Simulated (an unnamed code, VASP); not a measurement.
## BaTiO3 in two plane-wave programs

Wanted: the spread between two codes on one cell, functional and k mesh. The cell is taken from a series of VASP runs on this material, whose earlier steps may have relaxed, scaled or displaced it; both programs get it as it stands.

Method: plane waves, with VASP 6.6.1 beside it; relaxation of cell and atoms at PBEsol, in the unnamed code.

## (1) The starting structure

Symmetry: Pm-3m, No. 221, cubic system. Conventional cell: a = 3.984 Å, b = 3.984 Å, c = 3.984 Å, α = 90.00°, β = 90.00°, γ = 90.00°. Nearest to Ba lie 12 O at 2.82 Å. Ti has 6 O at 1.99 Å nearest. Nearest to O lie 2 Ti at 1.99 Å and 4 Ba at 2.82 Å. Farther neighbours and most contacts between anions are not listed.

## (2) VASP: relaxation of cell and atoms, PBEsol

The relaxed volume is the usual yardstick between codes: its relative difference is about their pressure difference at one cell divided by the bulk modulus.

Lines of VASP's logs that name or quote its potential files are left out.

Input file INCAR:

```
SYSTEM = BaTiO3
PREC = Accurate
ENCUT = 560
EDIFF = 1E-07
NELM = 100
ISMEAR = 0
SIGMA = 0.03
LREAL = .FALSE.
ALGO = Normal
GGA = PS
NBANDS = 26
LASPH = .TRUE.
LORBIT = 11
LWAVE = .FALSE.
LCHARG = .FALSE.
KPAR = 8
IBRION = 2
NSW = 50
ISIF = 3
EDIFFG = -0.002
```

Input file POSCAR:

```
BaTiO3
1.0
    3.9836753233      0.0000000000      0.0000000000
    0.0000000000      3.9836753233      0.0000000000
    0.0000000000      0.0000000000      3.9836753233
Ba Ti O
1 1 3
Direct
    0.5000000000      0.5000000000      0.5000000000
    0.0000000000      0.0000000000      0.0000000000
    0.0000000000      0.0000000000      0.5000000000
    0.0000000000      0.5000000000      0.0000000000
    0.5000000000      0.0000000000      0.0000000000
```

Input file KPOINTS:

```
Automatic mesh
0
Gamma
6 6 6
0 0 0
```

Potentials, in the order of the species: Ba_sv, Ti_sv and O (PBE family, release 64).

Started as:

```sh
$ mpirun -np 8 vasp_std
```

Numbers of over 12 decimals in the logs are rounded to 6 here.

The log of the run:

```text
[banner, memory and clock lines left out]
running    8 mpi-ranks, on    1 nodes
 distrk:  each k-point on    1 cores,    8 groups
 distr:  one band on    1 cores,    1 groups

 POSCAR found type information on POSCAR BaTiO
 POSCAR found :  3 types and       5 ions
|                                                                             |
|           W    W    AA    RRRRR   N    N  II  N    N   GGGG   !!!           |
|           W    W   A  A   R    R  NN   N  II  NN   N  G    G  !!!           |
|           W    W  A    A  R    R  N N  N  II  N N  N  G       !!!           |
|           W WW W  AAAAAA  RRRRR   N  N N  II  N  N N  G  GGG   !            |
|           WW  WW  A    A  R   R   N   NN  II  N   NN  G    G                |
|           W    W  A    A  R    R  N    N  II  N    N   GGGG   !!!           |
|                                                                             |
|     For optimal performance we recommend to set                             |
|       NCORE = 2 up to number-of-cores-per-socket                            |
|     NCORE specifies how many cores store one orbital (NPAR=cpu/NCORE).      |
|     This setting can greatly improve the performance of VASP for DFT.       |
|     The default, NCORE=1 might be grossly inefficient on modern             |
|     multi-core architectures or massively parallel machines. Do your        |
|     Unfortunately you need to use the default for GW and RPA                |
|     calculations (for HF NCORE is supported but not extensively tested      |
|     yet).                                                                   |
|                                                                             |

|                                                                             |
|               ----> ADVICE to this user running VASP <----                  |
|                                                                             |
|     You enforced a specific xc type in the INCAR file but a different       |
|     [... a line on the potential file left out ...]
|     I HOPE YOU KNOW WHAT YOU ARE DOING!                                     |
|                                                                             |

 LDA part: xc-table for (Slater+PW92), standard interpolation
 POSCAR, INCAR and KPOINTS ok, starting setup
 FFT: planning ... GRIDC
 FFT: planning ... GRID_SOFT
 FFT: planning ... GRID
 WAVECAR not read
 entering main loop
       N       E                     dE             d eps       ncg     rms          rms(c)
DAV:   1     0.449480632480E+03    0.44948E+03   -0.21770E+04  1040   0.173E+03
DAV:   2    -0.335638139359E+00   -0.44982E+03   -0.43472E+03  1214   0.453E+02
DAV:   3    -0.499444046974E+02   -0.49609E+02   -0.48652E+02  1236   0.146E+02
DAV:   4    -0.522400571136E+02   -0.22957E+01   -0.22922E+01  1584   0.297E+01
DAV:   5    -0.522764967522E+02   -0.36440E-01   -0.36429E-01  1332   0.372E+00    0.229E+01
DAV:   6    -0.421849508829E+02    0.10092E+02   -0.60308E+01  1458   0.703E+01    0.980E+00
DAV:   7    -0.421328204124E+02    0.52130E-01   -0.94561E+00  1332   0.219E+01    0.649E+00
DAV:   8    -0.419882149239E+02    0.14461E+00   -0.12110E+00  1304   0.103E+01    0.240E+00
DAV:   9    -0.419940686430E+02   -0.58537E-02   -0.23841E-01  1250   0.325E+00    0.969E-01
DAV:  10    -0.419911593590E+02    0.29093E-02   -0.10641E-01  1332   0.223E+00    0.805E-01
DAV:  11    -0.419838381539E+02    0.73212E-02   -0.52092E-02  1562   0.183E+00    0.227E-01
DAV:  12    -0.419829668942E+02    0.87126E-03   -0.40235E-03  1312   0.620E-01    0.564E-02
DAV:  13    -0.419832121133E+02   -0.24522E-03   -0.16442E-03  1424   0.285E-01    0.122E-01
DAV:  14    -0.419829582993E+02    0.25381E-03   -0.10632E-03  1424   0.203E-01    0.234E-02
DAV:  15    -0.419829604928E+02   -0.21935E-05   -0.36447E-05  1328   0.444E-02    0.625E-03
DAV:  16    -0.419829604479E+02    0.44910E-07   -0.32807E-06  1424   0.126E-02    0.496E-03
DAV:  17    -0.419829599959E+02    0.45202E-06   -0.86509E-07  1320   0.941E-03    0.213E-03
DAV:  18    -0.419829599661E+02    0.29780E-07   -0.73204E-08   844   0.242E-03
   1 F= -.41982960E+02 E0= -.41982960E+02  d E =-.419830E+02
 curvature:   0.00 expect dE= 0.000E+00 dE for cont linesearch  0.000E+00
 trial: gam= 0.00000 g(F)=  0.000E+00 g(S)=  0.953E-05 ort = 0.000E+00 (trialstep = 0.100E+01)
 search vector abs. value=  0.953E-05
 bond charge predicted
       N       E                     dE             d eps       ncg     rms          rms(c)
DAV:   1    -0.419830317009E+02   -0.71705E-04   -0.20952E-03  1224   0.436E-01    0.720E-02
DAV:   2    -0.419829683114E+02    0.63389E-04   -0.22660E-04  1250   0.136E-01    0.243E-02
DAV:   3    -0.419829592535E+02    0.90579E-05   -0.60600E-05  1142   0.453E-02    0.722E-03
DAV:   4    -0.419829587518E+02    0.50168E-06   -0.11080E-05  1616   0.204E-02    0.524E-03
DAV:   5    -0.419829587734E+02   -0.21598E-07   -0.11434E-06  1452   0.855E-03    0.321E-03
DAV:   6    -0.419829587819E+02   -0.84683E-08   -0.96878E-07  1480   0.474E-03
   2 F= -.41982959E+02 E0= -.41982959E+02  d E =0.118425E-05
 trial-energy change:    0.000001  1 .order    0.000000   -0.000010    0.000010
 step:   0.4126(harm=  0.4953)  dis= 0.00000  next Energy=   -41.982962 (dE=-0.189E-05)
 bond charge predicted
       N       E                     dE             d eps       ncg     rms          rms(c)
DAV:   1    -0.419829869319E+02   -0.28159E-04   -0.72528E-04  1220   0.254E-01    0.426E-02
DAV:   2    -0.419829640106E+02    0.22921E-04   -0.81228E-05  1262   0.796E-02    0.144E-02
DAV:   3    -0.419829606653E+02    0.33453E-05   -0.20027E-05  1192   0.263E-02    0.391E-03
DAV:   4    -0.419829608047E+02   -0.13937E-06   -0.38150E-06  1592   0.114E-02    0.312E-03
DAV:   5    -0.419829610931E+02   -0.28843E-06   -0.34804E-07  1132   0.506E-03    0.179E-03
DAV:   6    -0.419829614842E+02   -0.39115E-06   -0.39021E-07  1212   0.289E-03    0.133E-03
DAV:   7    -0.419829617251E+02   -0.24089E-06   -0.57225E-08   638   0.172E-03    0.183E-04
DAV:   8    -0.419829616967E+02    0.28394E-07   -0.17994E-08   554   0.842E-04
   3 F= -.41982962E+02 E0= -.41982962E+02  d E =-.173062E-05
 curvature:  -0.24 expect dE=-0.462E-10 dE for cont linesearch -0.462E-10
 trial: gam=-0.00447 g(F)=  0.111E-65 g(S)=  0.192E-09 ort = 0.428E-07 (trialstep = 0.883E+00)
 search vector abs. value=  0.100E-09
 reached required accuracy - stopping structural energy minimisation
```

Hardware: 8 MPI ranks of Intel Xeon 6975P-C (Granite Rapids), shared host.

From OUTCAR (step 2):

```text
ion  position               nearest neighbor table
   1  0.500  0.500  0.500-   3 2.82   4 2.82   5 2.82   4 2.82   5 2.82   3 2.82   5 2.82   5 2.82
                             3 2.82   4 2.82   4 2.82   3 2.82   2 3.45   2 3.45   2 3.45   2 3.45
   2  0.000  0.000  0.000-   3 1.99   4 1.99   5 1.99   3 1.99   4 1.99   5 1.99   1 3.45   1 3.45
                             1 3.45   1 3.45   1 3.45   1 3.45   1 3.45   1 3.45
   3  0.000  0.000  0.500-   2 1.99   2 1.99   1 2.82   1 2.82   1 2.82   1 2.82
   4  0.000  0.500  0.000-   2 1.99   2 1.99   1 2.82   1 2.82   1 2.82   1 2.82
   5  0.500  0.000  0.000-   2 1.99   2 1.99   1 2.82   1 2.82   1 2.82   1 2.82

  LATTYP: Found a simple cubic cell.
 ALAT       =     3.9836753233

 Subroutine GETGRP returns: Found 48 space group operations
 (whereof 48 operations were pure point group operations)

The static configuration has the point symmetry O_h .

 Found     20 irreducible k-points:

   k-points           NKPTS =     20   k-points in BZ     NKDIM =     20   number of bands    NBANDS=     26

   dimension x,y,z NGX =    32 NGY =   32 NGZ =   32
   dimension x,y,z NGXF=    64 NGYF=   64 NGZF=   64

   ENCUT  =  560.0 eV  41.16 Ry    6.42 a.u.   7.69  7.69  7.69*2*pi/ulx,y,z

   NELECT =      40.0000    total number of electrons

 k-points in reciprocal lattice and weights: Automatic mesh
   0.00000000  0.00000000  0.00000000       0.005
   0.16666667  0.00000000  0.00000000       0.028
   0.33333333  0.00000000  0.00000000       0.028
   0.50000000  0.00000000  0.00000000       0.014
   0.16666667  0.16666667  0.00000000       0.056
   0.33333333  0.16666667  0.00000000       0.111
   0.50000000  0.16666667  0.00000000       0.056
   0.33333333  0.33333333  0.00000000       0.056
   0.50000000  0.33333333  0.00000000       0.056
[...]
0.50000000  0.50000000  0.33333333       0.028
   0.50000000  0.50000000  0.50000000       0.005

 average (electrostatic) potential at core
       1 -32.5906       2 -76.6354       3 -69.5814       4 -69.5814       5 -69.5814

 E-fermi :   4.0263

 k-point     1 :       0.0000    0.0000    0.0000
  band No.  band energies     occupation
    ...
     16       2.6666      2.00000
     17       2.6666      2.00000
     18       3.6677      2.00000
     19       3.6677      2.00000
     20       3.6677      2.00000
     21       5.5236      0.00000
     22       5.5236      0.00000
     23       5.5236      0.00000
     24       7.8295      0.00000
     25       7.8295      0.00000
    ...

 k-point     2 :       0.1667    0.0000    0.0000
  band No.  band energies     occupation
    ...
     16       2.3665      2.00000
     17       2.4118      2.00000
     18       3.0194      2.00000
     19       3.4761      2.00000
     20       3.4761      2.00000
     21       5.5652      0.00000
     22       6.0747      0.00000
     23       6.0747      0.00000
     24       7.8327      0.00000
     25       8.5294      0.00000
    ...

 k-point     3 :       0.3333    0.0000    0.0000
  band No.  band energies     occupation
    ...
     16       2.0204      2.00000
     17       2.0204      2.00000
     18       2.1329      2.00000
     19       3.1943      2.00000
     20       3.1943      2.00000
     21       5.6515      0.00000
     22       6.9592      0.00000
     23       6.9592      0.00000
     24       7.8370      0.00000
     25       9.5031      0.00000
    ...

  Total        0.0000814      0.0000814      0.0000814     -0.0000000      0.0000000      0.0000000
  in kB        0.0020629      0.0020629      0.0020629     -0.0000000      0.0000000      0.0000000
  external PRESSURE =       0.0020629 kB  Pullay stress =       0.0000000 kB

  energy-cutoff  :      560.00
  volume of cell :       63.23
      direct lattice vectors                 reciprocal lattice vectors
     3.983962998  0.000000000 -0.000000000     0.251006347 -0.000000000  0.000000000
     0.000000000  3.983962998  0.000000000    -0.000000000  0.251006347 -0.000000000
    -0.000000000  0.000000000  3.983962998     0.000000000 -0.000000000  0.251006347

 POSITION                                       TOTAL-FORCE (eV/Angst)
 -----------------------------------------------------------------------------------
      1.99198      1.99198      1.99198         0.000000     -0.000000      0.000000
      0.00000      0.00000      0.00000        -0.000000     -0.000000      0.000000
     -0.00000      0.00000      1.99198        -0.000000      0.000000      0.000000
      0.00000      1.99198      0.00000        -0.000000     -0.000000      0.000000
      1.99198      0.00000     -0.00000        -0.000000     -0.000000      0.000000
 -----------------------------------------------------------------------------------
    total drift:                                0.000000      0.000000     -0.000000

  FREE ENERGIE OF THE ION-ELECTRON SYSTEM (eV)
  ---------------------------------------------------
  free  energy   TOTEN  =       -41.9829616967 eV

  energy  without entropy=      -41.9829616967  energy(sigma->0) =      -41.98296170

 reached required accuracy - stopping structural energy minimisation

 total charge
# of ion       s       p       d       tot
------------------------------------------
    1        2.004   5.636   0.347   7.987
    2        2.216   6.284   1.722  10.221
    3        1.557   3.454   0.000   5.011
    4        1.557   3.454   0.000   5.011
    5        1.557   3.454   0.000   5.011
--------------------------------------------------
tot          8.891  22.281   2.068  33.241

[... 3 further parts left out ...]
```

Harder data sets than Ba_sv exist (the GW ones), and pressures, volumes and forces can shift noticeably with them. The run keeps the 48 symmetry operations of its start, so it cannot find a distortion of lower symmetry.

(Part 1 of 2 ends here.)

[Lines on the potential files, build, host, timing and source positions are cut from VASP's logs without a mark.]

[Logs are printed without paths, hosts, clocks, repeated set-up lines and the standing remarks that a program may print on its own settings, such as how far it seeks lower states.]

[Hosts, paths, dates, database ids (printed as entryN), source tags and the programs' standing remarks are cut or masked in the printed files.]
